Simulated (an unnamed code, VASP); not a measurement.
# Cross-check of BiAs between VASP and the unnamed code, part 2 of 3

Wanted: the spread between two codes on one cell, functional and k mesh. The cell is invented: As first built, before any earlier steps moved the atoms: it takes the AlAs structure with some of its atoms replaced by other elements, volume scaled by an estimate. It may not be a known or stable phase. The cell comes out of the VASP series on this material, whose earlier steps may have relaxed, scaled or displaced it; both programs get it as it stands.

VASP 6.6.1 and the unnamed code.

So far. Step 2 (VASP: band structure, LDA): Spin-orbit coupling is off here; with elements this heavy it splits and shifts levels by tenths of an eV or more. At this level the cell is under a tension of 2.9 GPa, so at these settings it is away from equilibrium.

**4. Differences**

Known differences besides the PAW data sets themselves: the two LDA forms differ slightly; the data sets hold 60 valence electrons in the unnamed code (default PAW (the set named soft_2) files) and 40 in VASP; the cutoff is 420 eV in the unnamed code and 400 eV in VASP; the unnamed code makes its cores anew for this functional, VASP keeps those of its PBE data sets. Total energies have different zeros and are not compared.

Both answers:

```
                     quantity  unnamed  VASP  difference
               pressure (GPa)   -3.08  -2.91       -0.17
gap over the path points (eV)   0.060  0.045      +0.015
```

Forces (eV/Å; atoms numbered as in POSCAR):

```
atom       unnamed x, y, z          VASP x, y, z
 Bi1   0.000, 0.000, 0.198   0.000, 0.000, 0.168
 Bi2   0.000, 0.000, 0.198   0.000, 0.000, 0.168
 As3  0.000, 0.000, -0.198  0.000, 0.000, -0.168
 As4  0.000, 0.000, -0.198  0.000, 0.000, -0.168
```

Levels at points of the path, from each program's valence-band top (eV; 4 filled, then empty):

```
k (reciprocal lattice)                                 unnamed                                    VASP
     0.000 0.000 0.000  -3.49 -1.89 -1.79 -1.79 0.10 0.10 2.20  -3.51 -1.90 -1.80 -1.80 0.09 0.09 2.19
     0.133 0.000 0.000  -3.17 -2.11 -1.92 -1.55 0.08 0.45 2.16  -3.18 -2.13 -1.94 -1.55 0.07 0.43 2.15
     0.300 0.000 0.000  -2.90 -2.54 -2.27 -1.05 0.56 1.45 2.43  -2.91 -2.55 -2.28 -1.05 0.55 1.43 2.43
     0.467 0.000 0.000  -3.35 -2.53 -2.46 -0.89 1.50 2.15 3.01  -3.37 -2.54 -2.48 -0.89 1.50 2.13 3.02
     0.467 0.067 0.000  -3.40 -2.55 -2.37 -0.74 1.40 2.19 2.90  -3.42 -2.57 -2.37 -0.74 1.40 2.17 2.91
     0.411 0.178 0.000  -3.54 -2.83 -1.63 -0.14 0.87 2.14 2.31  -3.56 -2.85 -1.64 -0.13 0.87 2.12 2.32
     0.389 0.222 0.000   -3.63 -2.93 -1.27 0.00 0.79 2.04 2.11   -3.65 -2.94 -1.28 0.00 0.79 2.04 2.08
     0.356 0.289 0.000  -3.79 -3.01 -0.75 -0.20 1.06 1.61 2.06  -3.81 -3.03 -0.75 -0.20 1.07 1.62 2.04
     0.289 0.289 0.000  -3.63 -2.97 -0.99 -0.11 0.84 1.79 2.08  -3.66 -2.98 -0.99 -0.12 0.84 1.80 2.06
     0.178 0.178 0.000  -2.81 -2.46 -2.22 -0.72 0.18 1.65 2.12  -2.83 -2.47 -2.23 -0.73 0.17 1.64 2.11
```

The forces differ by 17 meV/Å r.m.s., which is 17.6 % of the r.m.s. force of 0.10 eV/Å (both taken over all components). Among the levels compared (up to four filled and three empty ones at each point), filled levels agree within 23 meV and empty ones within 24 meV.

**5. What moves the difference**

The difference is large enough to ask for its cause, so further runs change the set-up of one program at a time, as the table lists.

```
                                                           run  r.m.s. force difference (meV/Å)
                                                      as above                               17
cores kept as stored, as VASP does, whose cores stay as stored                               17
                      unnamed's larger PAW set (cutoff 600 eV)                               15
                   norm-conserving potentials (cutoff 1088 eV)                               15
```

Wall times of the further runs, in the table's order: the unnamed code 4.8 s, the unnamed code 9.9 s and the unnamed code 16 s, on 2 threads of Arm Neoverse V2, shared host.

**6. The unnamed code: band structure, PBEsol**

The same path points are solved in both programs, so levels can be compared one by one.

The cell comes out of the VASP series on this material, whose earlier steps may have relaxed, scaled or displaced it; both programs get it as it stands.

Input file input.yaml:

```yaml
crystal:
  lattice:
    - [5.0716037739, -9.1e-08, 0.0]
    - [-2.5358025406, 4.3921383167, 0.0]
    - [0.0, 0.0, 6.3422180812]
  atoms:
    - { symbol: Bi, position: [0.33333333, 0.66666667, 0.9681709195] }
    - { symbol: Bi, position: [0.66666667, 0.33333333, 0.4681709195] }
    - { symbol: As, position: [0.33333333, 0.66666667, 0.4078290805] }
    - { symbol: As, position: [0.66666667, 0.33333333, 0.9078290805] }
hamiltonian:
  xc: pbesol
  pseudopotentials: { kind: paw }
kpoints:
  mp_grid: { grid: [3, 3, 2] }
  band_path:
    path:
      - [0.0, 0.0, 0.0]
      - [0.13333, 0.0, 0.0]
      - [0.3, 0.0, 0.0]
      - [0.46667, 0.0, 0.0]
      - [0.46667, 0.06667, 0.0]
      - [0.41111, 0.17778, 0.0]
      - [0.38889, 0.22222, 0.0]
      - [0.35556, 0.28889, 0.0]
      - [0.28889, 0.28889, 0.0]
      - [0.17778, 0.17778, 0.0]
      - [0.08889, 0.08889, 0.0]
      - [0.06667, 0.06667, 0.0]
      - [0.0, 0.0, 0.03333]
      - [0.0, 0.0, 0.2]
      - [0.0, 0.0, 0.36667]
      - [0.0, 0.0, 0.5]
      - [0.16667, 0.0, 0.5]
      - [0.3, 0.0, 0.5]
      - [0.46667, 0.0, 0.5]
      - [0.46667, 0.06667, 0.5]
      - [0.41111, 0.17778, 0.5]
      - [0.35556, 0.28889, 0.5]
      - [0.28889, 0.28889, 0.5]
      - [0.17778, 0.17778, 0.5]
      - [0.06667, 0.06667, 0.5]
      - [0.5, 0.0, 0.46667]
      - [0.5, 0.0, 0.3]
      - [0.5, 0.0, 0.13333]
      - [0.33333, 0.33333, 0.0]
      - [0.33333, 0.33333, 0.16667]
      - [0.33333, 0.33333, 0.33333]
      - [0.33333, 0.33333, 0.5]
    npoints: 1
scf:
  occupations: { method: gaussian, width: 0.02 }
  n_extra_bands: 8
output:
  forces: true
  stress: true
  eigenvalues: true
```

Command:

```sh
$ dft run input.yaml --threads 2 --pin off --max-ram 4608MiB --backend cpu --events-out ev --progress --plain --runs-dir out
```

Numbers of over 12 decimals in the logs are rounded to 6 here.

The log of the run:

```text
[...]
Crystal: 4 atoms, lattice volume = 141.274 Å³
Basis set: ecut = 420 eV, 2763 PW (Γ), exchange–correlation on 72×72×90 points (8 copies of the dense FFT grid, shifted against one another)
Bands: 38, of which v1, the nominal top of the filled ones, is band 30 counted from 1 (29 counted from 0)
Symmetry: 12 space group operations
[...]
k-point 0: bands = [... 26 lower, 3.8687, 5.4912, 5.5829, 5.5829, 7.4892, 7.4892, 9.5917, 9.5917, ... 4 higher]
  k-point 1: bands = [... 26 lower, 4.5737, 4.5737, 5.2061, 5.2061, 8.3658, 8.3658, 8.3658, 8.3658, ... 4 higher]
  k-point 2: bands = [... 26 lower, 4.3743, 4.8511, 5.0453, 6.4016, 8.1600, 9.0306, 9.9754, 10.7367, ... 4 higher]
  k-point 5: bands = [... 26 lower, 5.5619, 5.5619, 6.7878, 6.7878, 8.0085, 8.0085, 8.4872, 8.4872, ... 4 higher]
[key lines of the parts left out:]
SCF converged after 6 iterations
Free energy (F): -34109.288449 eV
Fermi energy:    7.213018 eV
P = ⅓ Tr σ = -1.9875 GPa (-19.875 kbar)
```

Run time: 4.9 s. Hardware: 2 threads of Arm Neoverse V2, shared host; peak memory 0.39 GiB; 9.5 s of CPU time.

**7. VASP: band structure, PBEsol**

The same cell, functional, mesh and smearing now go to VASP, with its own data sets and cutoff.

Input file INCAR:

```
SYSTEM = BiAs
PREC = Accurate
ENCUT = 400
EDIFF = 1E-06
NELM = 100
ISMEAR = 0
SIGMA = 0.02
LREAL = .FALSE.
ALGO = Normal
GGA = PS
NBANDS = 34
LORBIT = 11
LWAVE = .FALSE.
LCHARG = .FALSE.
KPAR = 2
NCORE = 2
```

Input file POSCAR:

```
BiAs
1.0
    5.0716037739     -0.0000000910      0.0000000000
   -2.5358025406      4.3921383167      0.0000000000
    0.0000000000      0.0000000000      6.3422180812
Bi As
2 2
Direct
    0.3333333300      0.6666666700      0.9681709195
    0.6666666700      0.3333333300      0.4681709195
    0.3333333300      0.6666666700      0.4078290805
    0.6666666700      0.3333333300      0.9078290805
```

Input file KPOINTS:

```
Automatic mesh
0
Gamma
3 3 2
0 0 0
```

Input file KPOINTS_OPT:

```
Line mode
16
Line-mode
Reciprocal
  0.00000000   0.00000000   0.00000000 GAMMA
  0.50000000   0.00000000   0.00000000 M

  0.50000000   0.00000000   0.00000000 M
  0.33333333   0.33333333   0.00000000 K

  0.33333333   0.33333333   0.00000000 K
  0.00000000   0.00000000   0.00000000 GAMMA

  0.00000000   0.00000000   0.00000000 GAMMA
  0.00000000   0.00000000   0.50000000 A

  0.00000000   0.00000000   0.50000000 A
  0.50000000   0.00000000   0.50000000 L

  0.50000000   0.00000000   0.50000000 L
  0.33333333   0.33333333   0.50000000 H

  0.33333333   0.33333333   0.50000000 H
  0.00000000   0.00000000   0.50000000 A

  0.50000000   0.00000000   0.50000000 L
  0.50000000   0.00000000   0.00000000 M

  0.33333333   0.33333333   0.00000000 K
  0.33333333   0.33333333   0.50000000 H
```

PAW data sets: Bi_d and As (PBE family, release 64).

Command:

```sh
$ mpirun -np 4 vasp_std
```

The log of the run:

```text
[banner, memory and clock lines left out]
running    4 mpi-ranks, on    1 nodes
[...]
[... a notice as in an earlier step ...]

 LDA part: xc-table for (Slater+PW92), standard interpolation
 POSCAR, INCAR and KPOINTS ok, starting setup
[...]
entering main loop
       N       E                     dE             d eps       ncg     rms          rms(c)
DAV:   1     0.345142736499E+03    0.34514E+03   -0.16551E+04   408   0.970E+02
DAV:   2     0.183745890949E+02   -0.32677E+03   -0.31576E+03   426   0.290E+02
DAV:   3    -0.170908343040E+02   -0.35465E+02   -0.34867E+02   514   0.114E+02
DAV:   4    -0.183969919893E+02   -0.13062E+01   -0.13043E+01   478   0.245E+01
[...]
DAV:  12    -0.180680459274E+02    0.10799E-05   -0.25127E-05   450   0.206E-02    0.693E-03
DAV:  13    -0.180680492032E+02   -0.32757E-05   -0.94680E-06   372   0.928E-03    0.505E-03
DAV:  14    -0.180680493883E+02   -0.18513E-06   -0.50174E-07   330   0.512E-03
   1 F= -.18068049E+02 E0= -.18068049E+02  d E =-.124918E-36
 Start KPOINTS_OPT (optional k-point list driver)
k-point batch [1-6\144]
       N       E                     dE             ncg
DAV:   1    -0.275346006039E+03   -0.97481E+03      408
DAV:   2    -0.228831730877E+04   -0.20130E+04      472
DAV:   3    -0.250280231579E+04   -0.21449E+03      440
DAV:   4    -0.251035653153E+04   -0.75542E+01      436
DAV:   5    -0.251069395332E+04   -0.33742E+00      482
DAV:   6    -0.251070352507E+04   -0.95717E-02      524
DAV:   7    -0.251070380744E+04   -0.28237E-03      516
DAV:   8    -0.251070381081E+04   -0.33706E-05      514
DAV:   9    -0.251070381086E+04   -0.47983E-07      250
[...]
k-point batch [139-144\144]
       N       E                     dE             ncg
DAV:   1    -0.285710009039E+03   -0.62597E+04      416
DAV:   2    -0.226243449985E+04   -0.19767E+04      448
DAV:   3    -0.248337635419E+04   -0.22094E+03      508
DAV:   4    -0.249165300494E+04   -0.82767E+01      496
DAV:   5    -0.249204595035E+04   -0.39295E+00      606
DAV:   6    -0.249205251233E+04   -0.65620E-02      542
DAV:   7    -0.249205269844E+04   -0.18611E-03      596
DAV:   8    -0.249205270142E+04   -0.29820E-05      476
DAV:   9    -0.249205270151E+04   -0.89751E-07      350
```

From OUTCAR (step 7):

```text
  Total       -3.6083427     -3.6083436      1.9706120      0.0000006     -0.0000000      0.0000000
  in kB      -40.9219073    -40.9219178     22.3485428      0.0000068     -0.0000000      0.0000000
  external PRESSURE =     -19.8317608 kB  Pullay stress =       0.0000000 kB

 POSITION                                       TOTAL-FORCE (eV/Angst)
 -----------------------------------------------------------------------------------
     -0.00000      2.92809      6.14035         0.000000      0.000000      0.121377
      2.53580      1.46405      2.96924        -0.000000      0.000000      0.121377
     -0.00000      2.92809      2.58654         0.000000      0.000000     -0.121377
      2.53580      1.46405      5.75765        -0.000000      0.000000     -0.121377
 -----------------------------------------------------------------------------------
    total drift:                               -0.000025      0.000014     -0.001529

  FREE ENERGIE OF THE ION-ELECTRON SYSTEM (eV)
  ---------------------------------------------------
  free  energy   TOTEN  =       -18.0680493883 eV

  energy  without entropy=      -18.0680493883  energy(sigma->0) =      -18.06804939

[... 2 parts as in an earlier step ...]

[... 1 further part left out ...]
[key lines of the parts left out:]
E-fermi :   3.8155
```

The run ends at a pressure of -1.98 GPa, with forces up to 0.12 eV/Å.

**8. Differences**

What differs besides the data sets and the points named for the pairs above, as far as they apply: VASP leaves aspherical gradient terms in its spheres out (LASPH is not set), the unnamed code keeps them. Total energies have different zeros and are not compared.

Compared:

```
                     quantity  unnamed  VASP  difference
               pressure (GPa)   -1.99  -1.98        0.00
gap over the path points (eV)   0.063  0.060      +0.003
```

Forces (eV/Å; atoms numbered as in POSCAR):

```
atom       unnamed x, y, z          VASP x, y, z
 Bi1   0.000, 0.000, 0.136   0.000, 0.000, 0.121
 Bi2   0.000, 0.000, 0.136   0.000, 0.000, 0.121
 As3  0.000, 0.000, -0.136  0.000, 0.000, -0.121
 As4  0.000, 0.000, -0.136  0.000, 0.000, -0.121
```

Levels at points of the path, from each program's valence-band top (eV; 4 filled, then empty):

```
k (reciprocal lattice)                                 unnamed                                    VASP
     0.000 0.000 0.000  -3.52 -1.90 -1.80 -1.80 0.10 0.10 2.21  -3.52 -1.90 -1.80 -1.80 0.10 0.10 2.20
     0.133 0.000 0.000  -3.19 -2.12 -1.94 -1.56 0.09 0.44 2.17  -3.19 -2.12 -1.94 -1.55 0.08 0.44 2.17
     0.300 0.000 0.000  -2.91 -2.54 -2.28 -1.05 0.57 1.44 2.46  -2.91 -2.54 -2.28 -1.05 0.57 1.44 2.46
     0.467 0.000 0.000  -3.37 -2.52 -2.48 -0.88 1.53 2.15 3.05  -3.38 -2.52 -2.48 -0.88 1.53 2.14 3.05
     0.467 0.067 0.000  -3.42 -2.57 -2.37 -0.73 1.42 2.19 2.94  -3.42 -2.57 -2.37 -0.73 1.42 2.18 2.94
     0.411 0.178 0.000  -3.56 -2.85 -1.63 -0.13 0.90 2.13 2.35  -3.56 -2.85 -1.63 -0.13 0.90 2.12 2.35
     0.389 0.222 0.000   -3.65 -2.94 -1.27 0.00 0.82 2.07 2.09   -3.65 -2.94 -1.27 0.00 0.82 2.07 2.08
     0.356 0.289 0.000  -3.81 -3.02 -0.75 -0.20 1.10 1.65 2.04  -3.81 -3.02 -0.75 -0.20 1.10 1.65 2.04
     0.289 0.289 0.000  -3.66 -2.98 -0.99 -0.11 0.87 1.83 2.06  -3.66 -2.98 -0.98 -0.11 0.87 1.83 2.06
     0.178 0.178 0.000  -2.83 -2.48 -2.23 -0.72 0.20 1.65 2.14  -2.83 -2.48 -2.23 -0.72 0.20 1.64 2.14
```

The forces differ by 8.3 meV/Å r.m.s., which is 11.8 % of the r.m.s. force of 0.07 eV/Å (both taken over all components). Among the levels compared (up to four filled and three empty ones at each point), filled levels agree within 6 meV and empty ones within 6 meV. The unnamed code's pressure holds a Pulay correction of 0.02 GPa; VASP's holds none.

**9. VASP: band structure, r2SCAN**

The same path points are solved in both programs, so levels can be compared one by one.

Changes to INCAR since step 7:

```diff
@@ -9,3 +9,4 @@
 ALGO = Normal
-GGA = PS
+METAGGA = R2SCAN
+LASPH = .TRUE.
 NBANDS = 34
```

POSCAR is that of step 7.

KPOINTS is that of step 7.

KPOINTS_OPT is that of step 7.

Command:

```sh
$ mpirun -np 4 vasp_std
```

The log of the run:

```text
[banner, memory and clock lines left out]
running    4 mpi-ranks, on    1 nodes
[...]
[... a notice as in an earlier step ...]

 LDA part: xc-table for (None), standard interpolation
 POSCAR, INCAR and KPOINTS ok, starting setup
[...]
entering main loop
       N       E                     dE             d eps       ncg     rms          rms(c)
DAV:   1     0.220099121899E+03    0.22010E+03   -0.16908E+04   408   0.993E+02
DAV:   2    -0.116853523053E+03   -0.33695E+03   -0.32562E+03   426   0.298E+02
DAV:   3    -0.153348317998E+03   -0.36495E+02   -0.35880E+02   514   0.117E+02
DAV:   4    -0.154744002145E+03   -0.13957E+01   -0.13937E+01   486   0.256E+01
[...]
DAV:  12    -0.145786218082E+03    0.56852E-04   -0.18786E-04   488   0.126E-01    0.138E-02
DAV:  13    -0.145786219295E+03   -0.12129E-05   -0.24088E-05   472   0.244E-02    0.230E-03
DAV:  14    -0.145786218800E+03    0.49447E-06   -0.25824E-06   394   0.115E-02
   1 F= -.14578622E+03 E0= -.14578622E+03  d E =-.727198E-11
 Start KPOINTS_OPT (optional k-point list driver)
k-point batch [1-6\144]
       N       E                     dE             ncg
DAV:   1    -0.322441841467E+03   -0.10219E+04      408
DAV:   2    -0.240278634861E+04   -0.20803E+04      472
DAV:   3    -0.262522617403E+04   -0.22244E+03      440
DAV:   4    -0.263318491384E+04   -0.79587E+01      434
DAV:   5    -0.263357548030E+04   -0.39057E+00      488
DAV:   6    -0.263358691731E+04   -0.11437E-01      532
DAV:   7    -0.263358725594E+04   -0.33863E-03      502
DAV:   8    -0.263358726051E+04   -0.45694E-05      524
DAV:   9    -0.263358726057E+04   -0.60722E-07      222
[...]
k-point batch [139-144\144]
       N       E                     dE             ncg
DAV:   1    -0.331570842163E+03   -0.63055E+04      416
DAV:   2    -0.237602443074E+04   -0.20445E+04      448
DAV:   3    -0.260467274638E+04   -0.22865E+03      498
DAV:   4    -0.261333031748E+04   -0.86576E+01      496
DAV:   5    -0.261379877546E+04   -0.46846E+00      616
DAV:   6    -0.261380611432E+04   -0.73389E-02      534
DAV:   7    -0.261380637515E+04   -0.26083E-03      624
DAV:   8    -0.261380637911E+04   -0.39577E-05      484
DAV:   9    -0.261380637920E+04   -0.95411E-07      360
```

[end of part 2 of 3]

[Lines on the potential files, build, host, timing and source positions are cut from VASP's logs without a mark.]

[Logs are printed without paths, hosts, clocks, repeated set-up lines and the standing remarks that a program may print on its own settings, such as how far it seeks lower states.]

[Hosts, paths, dates, database ids (printed as entryN), source tags and the programs' standing remarks are cut or masked in the printed files.]
